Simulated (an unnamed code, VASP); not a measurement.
# HfO2 in two plane-wave programs, part 3 of 3

One calculation is typed for both programs; each brings its own data sets. How far apart do they land? The cell is taken from a series of runs on this material, whose earlier steps may have relaxed, scaled, displaced or heated it; both programs get it as it stands.

VASP 6.6.1 and the unnamed code.

So far: Set-up; VASP: zone-centre phonons, LDA, pair 1; the unnamed code: zone-centre phonons, LDA, pair 1; Comparison; the unnamed code: zone-centre phonons, LDA, pair 2.

### 6. VASP: zone-centre phonons, LDA, pair 2

Level of this step: LDA; plane waves and PAW (O, Hf_pv) (VASP).

The same cell, functional (in two slightly different forms) and mesh now go to VASP, with its own data sets.

The input, INCAR:

```
SYSTEM = HfO2
PREC = Accurate
ENCUT = 600
EDIFF = 1E-08
NELM = 120
ISMEAR = 0
SIGMA = 0.01
LREAL = .FALSE.
ALGO = Normal
GGA = CA
NBANDS = 17
LASPH = .TRUE.
LORBIT = 11
LWAVE = .FALSE.
LCHARG = .FALSE.
ISIF = 2
IBRION = 8
LEPSILON = .TRUE.
GGA_COMPAT = .FALSE.
EFERMI = MIDGAP
KPAR = 2
```

The input, POSCAR:

```
HfO2
1.0
   -0.0365850461      2.4892898662      2.4892898662
    2.4892898662     -0.0365850461      2.4892898662
    2.4892898662      2.4892898662     -0.0365850461
O Hf
2 1
Direct
    0.2512610012      0.2512610012      0.2512610012
    0.7487389988      0.7487389988      0.7487389988
    0.0000000000      0.0000000000      0.0000000000
```

The input, KPOINTS:

```
Automatic mesh
0
Gamma
8 8 8
0 0 0
```

The projector-augmented-wave data sets are O and Hf_pv (LDA family, release 64).

Command:

```sh
mpirun -np 2 vasp_std
```

Numbers of over 12 decimals in the logs are rounded to 6 here.

Output:

```text
[... set-up lines as in an earlier step ...]
 entering main loop
       N       E                     dE             d eps       ncg     rms          rms(c)
DAV:   1     0.964007986221E+02    0.96401E+02   -0.14006E+04  2210   0.144E+03
DAV:   2    -0.346962122715E+02   -0.13110E+03   -0.12716E+03  2876   0.312E+02
DAV:   3    -0.386424339336E+02   -0.39462E+01   -0.39328E+01  2595   0.487E+01
DAV:   4    -0.386650876448E+02   -0.22654E-01   -0.22648E-01  2915   0.402E+00
[...]
DAV:  12    -0.330625620469E+02   -0.69392E-06   -0.66959E-06  2887   0.203E-02    0.226E-02
DAV:  13    -0.330625621003E+02   -0.53447E-07   -0.16613E-07  2720   0.367E-03    0.310E-03
DAV:  14    -0.330625621028E+02   -0.24422E-08   -0.34351E-09  1892   0.584E-04
   1 F= -.33062562E+02 E0= -.33062562E+02  d E =0.000000E+00
 Linear response reoptimize wavefunctions to high precision
DAV:   1    -0.330625621031E+02   -0.35629E-09   -0.83481E-10  1832   0.277E-04
DAV:   2    -0.330625621031E+02   -0.19554E-10   -0.93647E-11  1256   0.801E-05
 Linear response G [H, r] |phi>, progress :
  Direction:   1
[...]
RMM:  13    -0.361191501523E+00    0.36631E-08   -0.98547E-08 10327   0.137E-04    0.359E-05
 first order change of Fermi-energy   0.19084E-01
 force on displaced ion       1 direction 1 : -11.556  -0.169  -0.169
 Born effective charge ion    1 direction 1 :  -2.773  -0.015  -0.015
 Linear response progress:
  Degree of freedom:   2/  2
       N       E                     dE             d eps       ncg     rms          rms(c)
RMM:   1    -0.230257922481E+00   -0.23026E+00    0.22187E+00  6149   0.955E+00
RMM:   2    -0.222930812051E+00    0.73271E-02   -0.27785E-02  7678   0.114E+00    0.856E-01
RMM:   3    -0.222140386660E+00    0.79043E-03   -0.10104E-03  9496   0.151E-01    0.444E-01
RMM:   4    -0.221539592447E+00    0.60079E-03   -0.11315E-04 10370   0.593E-02    0.207E-01
[...]
RMM:  14    -0.221214752103E+00   -0.45178E-08   -0.25096E-07 10222   0.103E-04    0.492E-06
RMM:  15    -0.221214753188E+00   -0.10843E-08   -0.10644E-07  9296   0.999E-05    0.576E-06
RMM:  16    -0.221214755202E+00   -0.20143E-08   -0.58543E-08  8681   0.982E-05    0.423E-07
 first order change of Fermi-energy  -0.67499E-04
 force on displaced ion       3 direction 1 :  -5.663  -0.409  -0.409
 Born effective charge ion    3 direction 1 :   5.545   0.031   0.031
 Born effective charges drift removed
 Linear response finished
```

Hardware: 2 MPI ranks of Intel Xeon Platinum 8375C at 2.90GHz (Ice Lake), shared host.

From OUTCAR (step 6):

```text
  Total       -1.1250553     -1.1250553     -1.1250553      0.2091506      0.2091506      0.2091506
  in kB      -57.1687235    -57.1687235    -57.1687235     10.6278080     10.6278080     10.6278080
  external PRESSURE =     -57.1687235 kB  Pullay stress =       0.0000000 kB

 POSITION                                       TOTAL-FORCE (eV/Angst)
 -----------------------------------------------------------------------------------
      1.24173      1.24173      1.24173        -0.006673     -0.006673     -0.006673
      3.70026      3.70026      3.70026         0.006673      0.006673      0.006673
      0.00000      0.00000      0.00000         0.000000     -0.000000      0.000000
 -----------------------------------------------------------------------------------
    total drift:                               -0.000000     -0.000000     -0.000000

 MACROSCOPIC STATIC DIELECTRIC TENSOR (including local field effects in DFT)
 ------------------------------------------------------
           5.345716     0.015724     0.015724
           0.015724     5.345716     0.015724
           0.015724     0.015724     5.345716
 ------------------------------------------------------

 MACROSCOPIC STATIC DIELECTRIC TENSOR IONIC CONTRIBUTION
 ------------------------------------------------------
          31.466213    -1.818885    -1.818885
          -1.818885    31.466213    -1.818885
          -1.818885    -1.818885    31.466213
 ------------------------------------------------------

[... 1 part as in an earlier step ...]

[... 1 further part left out ...]
```

### 7. Comparison

What differs besides the data sets and the points named for the pairs above, as far as they apply: the data sets hold 38 valence electrons in the unnamed code (on its PAW soft_1 files) and 22 in VASP. Total energies have different zeros and are not compared.

Compared:

| quantity | unnamed code | VASP | difference |
| --- | --- | --- | --- |
| ε∞ xx | 5.40 | 5.35 | +1.01 % |
| ε∞ yy | 5.40 | 5.35 | +1.01 % |
| ε∞ zz | 5.40 | 5.35 | +1.01 % |
| Born charge of O1 (mean of the diagonal) (e) | -2.79 | -2.77 | -0.02 |
| Born charge of Hf3 (mean of the diagonal) (e) | 5.59 | 5.55 | +0.04 |
| optical mode 1 to 2 (cm⁻¹) | 231.7 | 228.9 | +1.23 % |
| optical mode 3 (cm⁻¹) | 256.7 | 255.0 | +0.68 % |
| optical mode 4 to 5 (cm⁻¹) | 587.8 | 585.4 | +0.42 % |
| optical mode 6 (cm⁻¹) | 592.7 | 590.9 | +0.31 % |

Modes are paired by rising frequency, not by their patterns, so a pair may set unlike modes beside each other; they are those without the splitting of longitudinal modes.

### 8. Results

| Quantity | Value |
| --- | --- |
| r.m.s. difference of the optical zone-centre modes, each program's sorted by frequency (zone-centre phonons, LDA, pair 1) | 1.4 cm⁻¹ |
| difference in ε∞ xx (zone-centre phonons, LDA, pair 1) | +1.1 % |
| r.m.s. difference of the optical zone-centre modes, each program's sorted by frequency (zone-centre phonons, LDA, pair 2) | 2.4 cm⁻¹ |
| difference in optical mode 1 to 2 (zone-centre phonons, LDA, pair 2) | +1.2 % |

**Reading.** The r.m.s. difference of the optical zone-centre modes, each program's sorted by frequency is 1.4 cm⁻¹ (zone-centre phonons, LDA, pair 1). The data sets hold unlike numbers of valence electrons (38 in the unnamed code and 22 in VASP), so part of the differences may come from the potentials. Among the rows given in per cent, the largest difference of the zone-centre phonons, LDA, pair 1 pair is in ε∞ xx, +1.1 %. Among the rows given in per cent, the largest difference of the zone-centre phonons, LDA, pair 2 pair is in optical mode 1 to 2, +1.2 %. How closely two codes agree says nothing of how well the functional describes the real material.

[Lines on the potential files, build, host, timing and source positions are cut from VASP's logs without a mark.]

[Logs are printed without paths, hosts, clocks, repeated set-up lines and the standing remarks that a program may print on its own settings, such as how far it seeks lower states.]

[Hosts, paths, dates, database ids (printed as entryN), source tags and the programs' standing remarks are cut or masked in the printed files.]

[VASP runs that did not converge can be left out without a line of their own.]
